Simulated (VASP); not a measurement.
# CSO (P1) in VASP: single point with PBEsol

Aim: the single point of CSO with PBEsol.

Program: VASP 6.6.1. These are calculated values, not measurements. Logs are shortened: lines on timing, memory, paths and dates and some standing lists are left out, and cuts for length are marked.

### Step 1. The cell of the first run

The typed cell holds 18 atoms: a = 8.126 Å, b = 8.126 Å, c = 9.232 Å, α = 79.73°, β = 64.01°, γ = 66.37°.

### Step 2. Single point, PBEsol

INCAR reads:

```
SYSTEM = CSO
PREC = Accurate ; ENCUT = 1000
EDIFF = 1E-6 ; ISMEAR = -1
SIGMA = 0.2241 ; LREAL = Auto
LASPH = .True. ; NELM = 120
ALGO = Normal ; ISIF = 2
LWAVE = .False. ; LCHARG = .False.
GGA = PS ; NBANDS = 63
GGA_COMPAT = .False.
```

KPOINTS reads:

```
Automatic mesh
0
Gamma
  2 2 1
  0.5 0.5 0
```

POSCAR reads:

```
CSO
1.0
    0.0000000000      7.8527012183      2.0888390237
   -6.8006387434      3.9263506091     -2.0888390238
   -3.4003193717      1.9631753046      8.3553560952
C S O
6 6 6
Direct
   -0.0351883297      0.7808301372      0.5695836495
    0.4915317662      0.2570893890      0.5347015211
    0.0378130297      0.0946989385      0.8194094217
    0.4775598783      0.5525434643      0.8454872013
   -0.0666757734      0.3718638894      0.2226917369
    0.5442149652      0.9348494066      0.1666763749
    0.0720660761      0.7732154905      0.3773089049
    0.5642864185      0.2869782060      0.3554498157
    0.0274552208      0.2068435717      0.6643395356
    0.3304072506      0.6468098803      0.7695146786
   -0.0143406969      0.4440407353      0.0586995955
    0.6266597333      0.8816444478     -0.0036715345
   -0.0933973603      0.7868667046      0.7074355494
    0.4160770179      0.2410923290      0.6728836078
    0.0283738991      0.0322857365      0.9432688576
    0.5898028619      0.4732128908      0.9066575059
   -0.1154900487      0.3195897092      0.3511737314
    0.4992480043      0.9560527104      0.2933000663
```

Potentials or basis: VASP PAW PBE potentials, release 64 (C_h, S, O_h).

The run is started by

```sh
$ cat potpaw_PBE.64/C_h/POTCAR potpaw_PBE.64/S/POTCAR potpaw_PBE.64/O_h/POTCAR > POTCAR
$ mpirun -np 1 vasp_std > vasp.out
```

OUTCAR:

```text
SYSTEM = CSO
   PREC = Accurate
   ENCUT = 1000
   EDIFF = 1E-6
   ISMEAR = -1
   LREAL = Auto
   LASPH = .True.
   NELM = 120
   ISIF = 2
   GGA = PS

 ion  position               nearest neighbor table
   1  0.965  0.781  0.570-  13 1.15   7 1.60
   2  0.492  0.257  0.535-  14 1.16   8 1.50
   3  0.038  0.095  0.819-  15 1.15   9 1.57
   4  0.478  0.553  0.845-  16 1.19  10 1.52
   5  0.933  0.372  0.223-  17 1.13  11 1.46
   6  0.544  0.935  0.167-  18 1.08  12 1.48
   7  0.072  0.773  0.377-   1 1.60
   8  0.564  0.287  0.355-   2 1.50
   9  0.027  0.207  0.664-   3 1.57
  10  0.330  0.647  0.770-   4 1.52
  11  0.986  0.444  0.059-   5 1.46
  12  0.627  0.882  0.996-   6 1.48
  13  0.907  0.787  0.707-   1 1.15
  14  0.416  0.241  0.673-   2 1.16
  15  0.028  0.032  0.943-   3 1.15
  16  0.590  0.473  0.907-   4 1.19
  17  0.885  0.320  0.351-   5 1.13
  18  0.499  0.956  0.293-   6 1.08

  LATTYP: Found a triclinic cell.
 ALAT       =     8.1257716489
 B/A-ratio  =     2.5046425630
 C/A-ratio  =     1.0000000000
 COS(alpha) =     0.0017518701
 COS(beta)  =     0.4008775617
 COS(gamma) =     0.8372166812

  Lattice vectors:

 A1 = (   0.0000000000,  -7.8527012183,  -2.0888390237)
 A2 = (  -3.4003193717, -13.7422271321, -14.6218731664)
 A3 = (   6.8006387434,  -3.9263506091,   2.0888390238)

Analysis of symmetry for initial positions (statically):
=====================================================================
 Subroutine PRICEL returns:
 Original cell was already a primitive cell.

 Routine SETGRP: Setting up the symmetry group for a
 triclinic supercell.

 Subroutine GETGRP returns: Found  1 space group operations
 (whereof  1 operations were pure point group operations)
 out of a pool of  2 trial point group operations.

The static configuration has the point symmetry C_1 .

Analysis of symmetry for dynamics (positions and initial velocities):
=====================================================================
 Subroutine PRICEL returns:
 Original cell was already a primitive cell.

 Routine SETGRP: Setting up the symmetry group for a
 triclinic supercell.

 Subroutine GETGRP returns: Found  1 space group operations
 (whereof  1 operations were pure point group operations)
 out of a pool of  2 trial point group operations.

The dynamic configuration has the point symmetry C_1 .

 Subroutine INISYM returns: Found  1 space group operations
 (whereof  1 operations are pure point group operations),
 and found     1 'primitive' translations

----------------------------------------------------------------------------------------

                                     Primitive cell

  volume of cell :     501.9798

  direct lattice vectors                    reciprocal lattice vectors
     0.000000000  7.852701218  2.088839024     0.073522506  0.127344715 -0.000000000
    -6.800638743  3.926350609 -2.088839024    -0.122537509  0.014149413 -0.053192759
    -3.400319372  1.963175305  8.355356095    -0.049015004 -0.028298826  0.106385518

  length of vectors
     8.125771649  8.125771649  9.231912293     0.147045011  0.134332113  0.120503828

  position of ions in fractional coordinates (direct lattice)
     0.964811670  0.780830137  0.569583649
     0.491531766  0.257089389  0.534701521
     0.037813030  0.094698939  0.819409422
     0.477559878  0.552543464  0.845487201
     0.933324227  0.371863889  0.222691737
     0.544214965  0.934849407  0.166676375
[... 10 lines left out ...]
     0.884509951  0.319589709  0.351173731
     0.499248004  0.956052710  0.293300066

  ion indices of the primitive-cell ions
   primitive index   ion index
                 1           1
                 2           2
                 3           3
                 4           4
                 5           5
                 6           6
[... 10 lines left out ...]
                17          17
                18          18

----------------------------------------------------------------------------------------

 KPOINTS: Automatic mesh

Automatic generation of k-mesh.
 Grid dimensions read from file:
 generate k-points for:    2    2    1

 Generating k-lattice:

  Cartesian coordinates                     Fractional coordinates (reciprocal lattice)
     0.036761253  0.063672358 -0.000000000     0.500000000 -0.000000000 -0.000000000
    -0.061268755  0.007074706 -0.026596380     0.000000000  0.500000000  0.000000000
    -0.049015004 -0.028298826  0.106385518     0.000000000  0.000000000  1.000000000

  Length of vectors
     0.073522506  0.067166057  0.120503828

  Shift w.r.t. Gamma in fractional coordinates (k-lattice)
     0.500000000  0.500000000  0.000000000

 Subroutine IBZKPT returns following result:
 ===========================================

 Found      2 irreducible k-points:

 Following reciprocal coordinates:
            Coordinates               Weight
  0.250000  0.250000  0.000000      2.000000
 -0.250000  0.250000  0.000000      2.000000
   k-points           NKPTS =      2   k-points in BZ     NKDIM =      2   number of bands    NBANDS=     63
   number of dos      NEDOS =    301   number of ions     NIONS =     18
   total plane-waves  NPLWV = 677376
   dimension x,y,z NGX =    84 NGY =   84 NGZ =   96
   dimension x,y,z NGXF=   168 NGYF=  168 NGZF=  192
   ions per type =               6   6   6
   NGX,Y,Z   is equivalent  to a cutoff of  17.19, 17.19, 17.29 a.u.
   NGXF,Y,Z  is equivalent  to a cutoff of  34.37, 34.37, 34.57 a.u.
 SYSTEM =  CSO
   PREC   = accura    normal or accurate (medium, high low for compatibility)
   ISTART =      0    job   : 0-new  1-cont  2-samecut
   ICHARG =      2    charge: 1-file 2-atom 10-const
   ISPIN  =      1    spin polarized calculation?
   LNONCOLLINEAR =      F non collinear calculations
   LSORBIT =      F    spin-orbit coupling
   LASPH  =      T    aspherical Exc in radial PAW
   ENCUT  = 1000.0 eV  73.50 Ry    8.57 a.u.  20.95 20.95 23.80*2*pi/ulx,y,z
   NELM   =    120;   NELMIN=  2; NELMDL= -5     # of ELM steps
   EDIFF  = 0.1E-05   stopping-criterion for ELM
   LREAL  =      T    real-space projection
   EDIFFG = 0.1E-04   stopping-criterion for IOM
   NSW    =      0    number of steps for IOM
   IBRION =     -1    ionic relax: 0-MD 1-quasi-New 2-CG
   NFREE  =      0    steps in history (QN), initial steepest desc. (CG)
   ISIF   =      2    stress and relaxation
   ISYM   =      2    0-nonsym 1-usesym 2-fastsym
   POTIM  = 0.5000    time-step for ionic-motion
   TEBEG  =    0.0;   TEEND  =   0.0 temperature during run
   PSTRESS=    0.0 pullay stress
   NELECT =      96.0000    total number of electrons
   NUPDOWN=      -1.0000    fix difference up-down
   EMIN   =  10.00;   EMAX   =-10.00  energy-range for DOS
   EFERMI =   0.00;   METHOD = LEGACY
   ISMEAR =    -1;   SIGMA  =   0.22  broadening in eV -4-tet -1-fermi 0-gaus
   EFERMI_NEDOS =   21; number of points for ismear=-14 and -15
   IALGO  =     38    algorithm
   IMIX   =      4    mixing-type and parameters
     AMIX     =   0.40;   BMIX     =  1.00
     AMIX_MAG =   1.60;   BMIX_MAG =  1.00
  volume/ion in A,a.u.               =      27.89       188.20
  Fermi-wavevector in a.u.,A,eV,Ry     =   0.943199  1.782387 12.104064  0.889624
  Thomas-Fermi vector in A             =   2.070883
   LORBIT       =      0    0 simple, 1 ext, 2 COOP (PROOUT), +10 PAW based schemes
   GGA     = PS    functional components
   LHFCALC =     F    Hartree Fock is set to
   AEXX    =    0.0000 exact exchange contribution
   IVDW    =     0    specifies the selected vdW correction
   LEPSILON=     F    determine dielectric tensor
   LRPA    =     F    only Hartree local field effects (RPA)
 non-spin polarized calculation
  energy-cutoff  :     1000.00
  volume of cell :      501.98
 maximum number of plane-waves:     36046
   NGX = 41   NGY = 41   NGZ = 47

 number of electron      95.9999998 magnetization

 Free energy of the ion-electron system (eV)
  ---------------------------------------------------
  ext. energy  EPLUGINS =         0.00000000
  ---------------------------------------------------
  free energy    TOTEN  =      -122.37246560 eV

  energy without entropy =     -122.37127461  energy(sigma->0) =     -122.37187011

 E-fermi :  -0.3132     XC(G=0):  -6.2569

 val. band max:       -2.5684198934   @ k =   0.2500   0.2500   0.0000
 cond. band min:       1.9092511373   @ k =   0.2500   0.2500   0.0000
 fundamental gap:      4.4776710307
 Fermi energy:        -0.3132495114

 k-point     1 :       0.2500    0.2500    0.0000
  band No.  band energies     occupation
      1     -25.0860      2.00000
      2     -24.7698      2.00000
      3     -24.3485      2.00000
      4     -24.3323      2.00000
      5     -23.9333      2.00000
      6     -23.6212      2.00000
[... 52 lines left out ...]
     59       3.1857      0.00000
     60       3.3634      0.00000

 k-point     2 :      -0.2500    0.2500    0.0000
  band No.  band energies     occupation
      1     -25.0860      2.00000
      2     -24.7697      2.00000
      3     -24.3485      2.00000
      4     -24.3323      2.00000
      5     -23.9333      2.00000
      6     -23.6212      2.00000
[... 52 lines left out ...]
     59       3.2368      0.00000
     60       3.3141      0.00000
 [bands above 60 left out]

------------------------ aborting loop because EDIFF is reached ----------------------------------------

  FORCE on cell =-STRESS in cart. coord.  units (eV):
  Direction    XX          YY          ZZ          XY          YZ          ZX
  --------------------------------------------------------------------------------------
  -------------------------------------------------------------------------------------
  Total        8.5663031      4.6246822     33.3799248      1.0521862     -5.4075286    -12.2533552
  in kB       27.3412115     14.7606749    106.5392589      3.3582801    -17.2592986    -39.1092367
  external PRESSURE =      49.5470484 kB  Pullay stress =       0.0000000 kB

 VOLUME and BASIS-vectors are now :
 -----------------------------------------------------------------------------
  energy-cutoff  :     1000.00
  volume of cell :      501.98
      direct lattice vectors                 reciprocal lattice vectors
     0.000000000  7.852701218  2.088839024     0.073522506  0.127344715 -0.000000000
    -6.800638743  3.926350609 -2.088839024    -0.122537509  0.014149413 -0.053192759
    -3.400319372  1.963175305  8.355356095    -0.049015004 -0.028298826  0.106385518

 POSITION                                       TOTAL-FORCE (eV/Angst)
 -----------------------------------------------------------------------------------
     -7.24691     11.76038      5.14338         1.613403      1.482087     -3.038996
     -3.56653      5.91899      4.95733        -0.518970     -0.881369      0.926327
     -3.43027      2.27740      6.72763        -1.016941     -0.009350     -2.423242
     -6.63257      7.57945      6.90772         1.086237      1.868370      2.721120
     -3.28614      9.22637      3.03347        -0.172912     -0.225062      1.708622
     -6.92433      8.27132      0.57667         3.536956      0.059144     -5.070569
[... 10 lines left out ...]
     -3.36752      8.89003      4.11421        -0.241902     -0.499704      4.197189
     -7.49908      8.25004      1.49644        -6.384475     -0.456630      9.324608
 -----------------------------------------------------------------------------------
    total drift:                                0.000074     -0.007362      0.006401

  FREE ENERGIE OF THE ION-ELECTRON SYSTEM (eV)
  ---------------------------------------------------
  free  energy   TOTEN  =      -122.3724656011 eV

  energy  without entropy=     -122.3712746123  energy(sigma->0) =     -122.37187011
```

It took 6 min on 1 thread of AMD EPYC 7R43 (Zen 3), shared host; peak memory 1.2 GiB.

Results:

| Property | Result |
| --- | --- |
| Free energy | -122.3725 eV |
| Pressure | 5.0 GPa |
| Largest force | 11.310 eV/Å |
| Band gap on the k mesh | 4.48 eV |

Forces on the atoms (eV/Å):
```
C    1.613  1.482 -3.039
C   -0.519 -0.881  0.926
C   -1.017 -0.009 -2.423
C    1.086  1.868  2.721
C   -0.173 -0.225  1.709
C    3.537  0.059 -5.071
S   -0.757 -0.790  1.395
S    0.802  0.232 -2.609
S    0.538  0.003  0.394
S   -0.472 -0.836 -1.281
S    0.351  1.573 -5.772
S    2.554  0.030 -3.871
O   -0.447 -0.443  1.226
O   -0.271 -0.058  1.607
O    0.444 -0.050  1.995
O   -0.644 -0.997 -1.431
O   -0.242 -0.500  4.197
O   -6.384 -0.457  9.325
```

Caveat: the k points lie up to 0.71 Å⁻¹ apart; the atoms stand as in a frame of molecular dynamics; this functional lacks dispersion, which holds the molecules together, so the pressure and a relaxed volume are unreliable; the PAW data sets were made with another functional, which shifts forces and pressure a little; a shifted mesh leaves out Γ, where band edges can lie. A k mesh can miss the band edges.
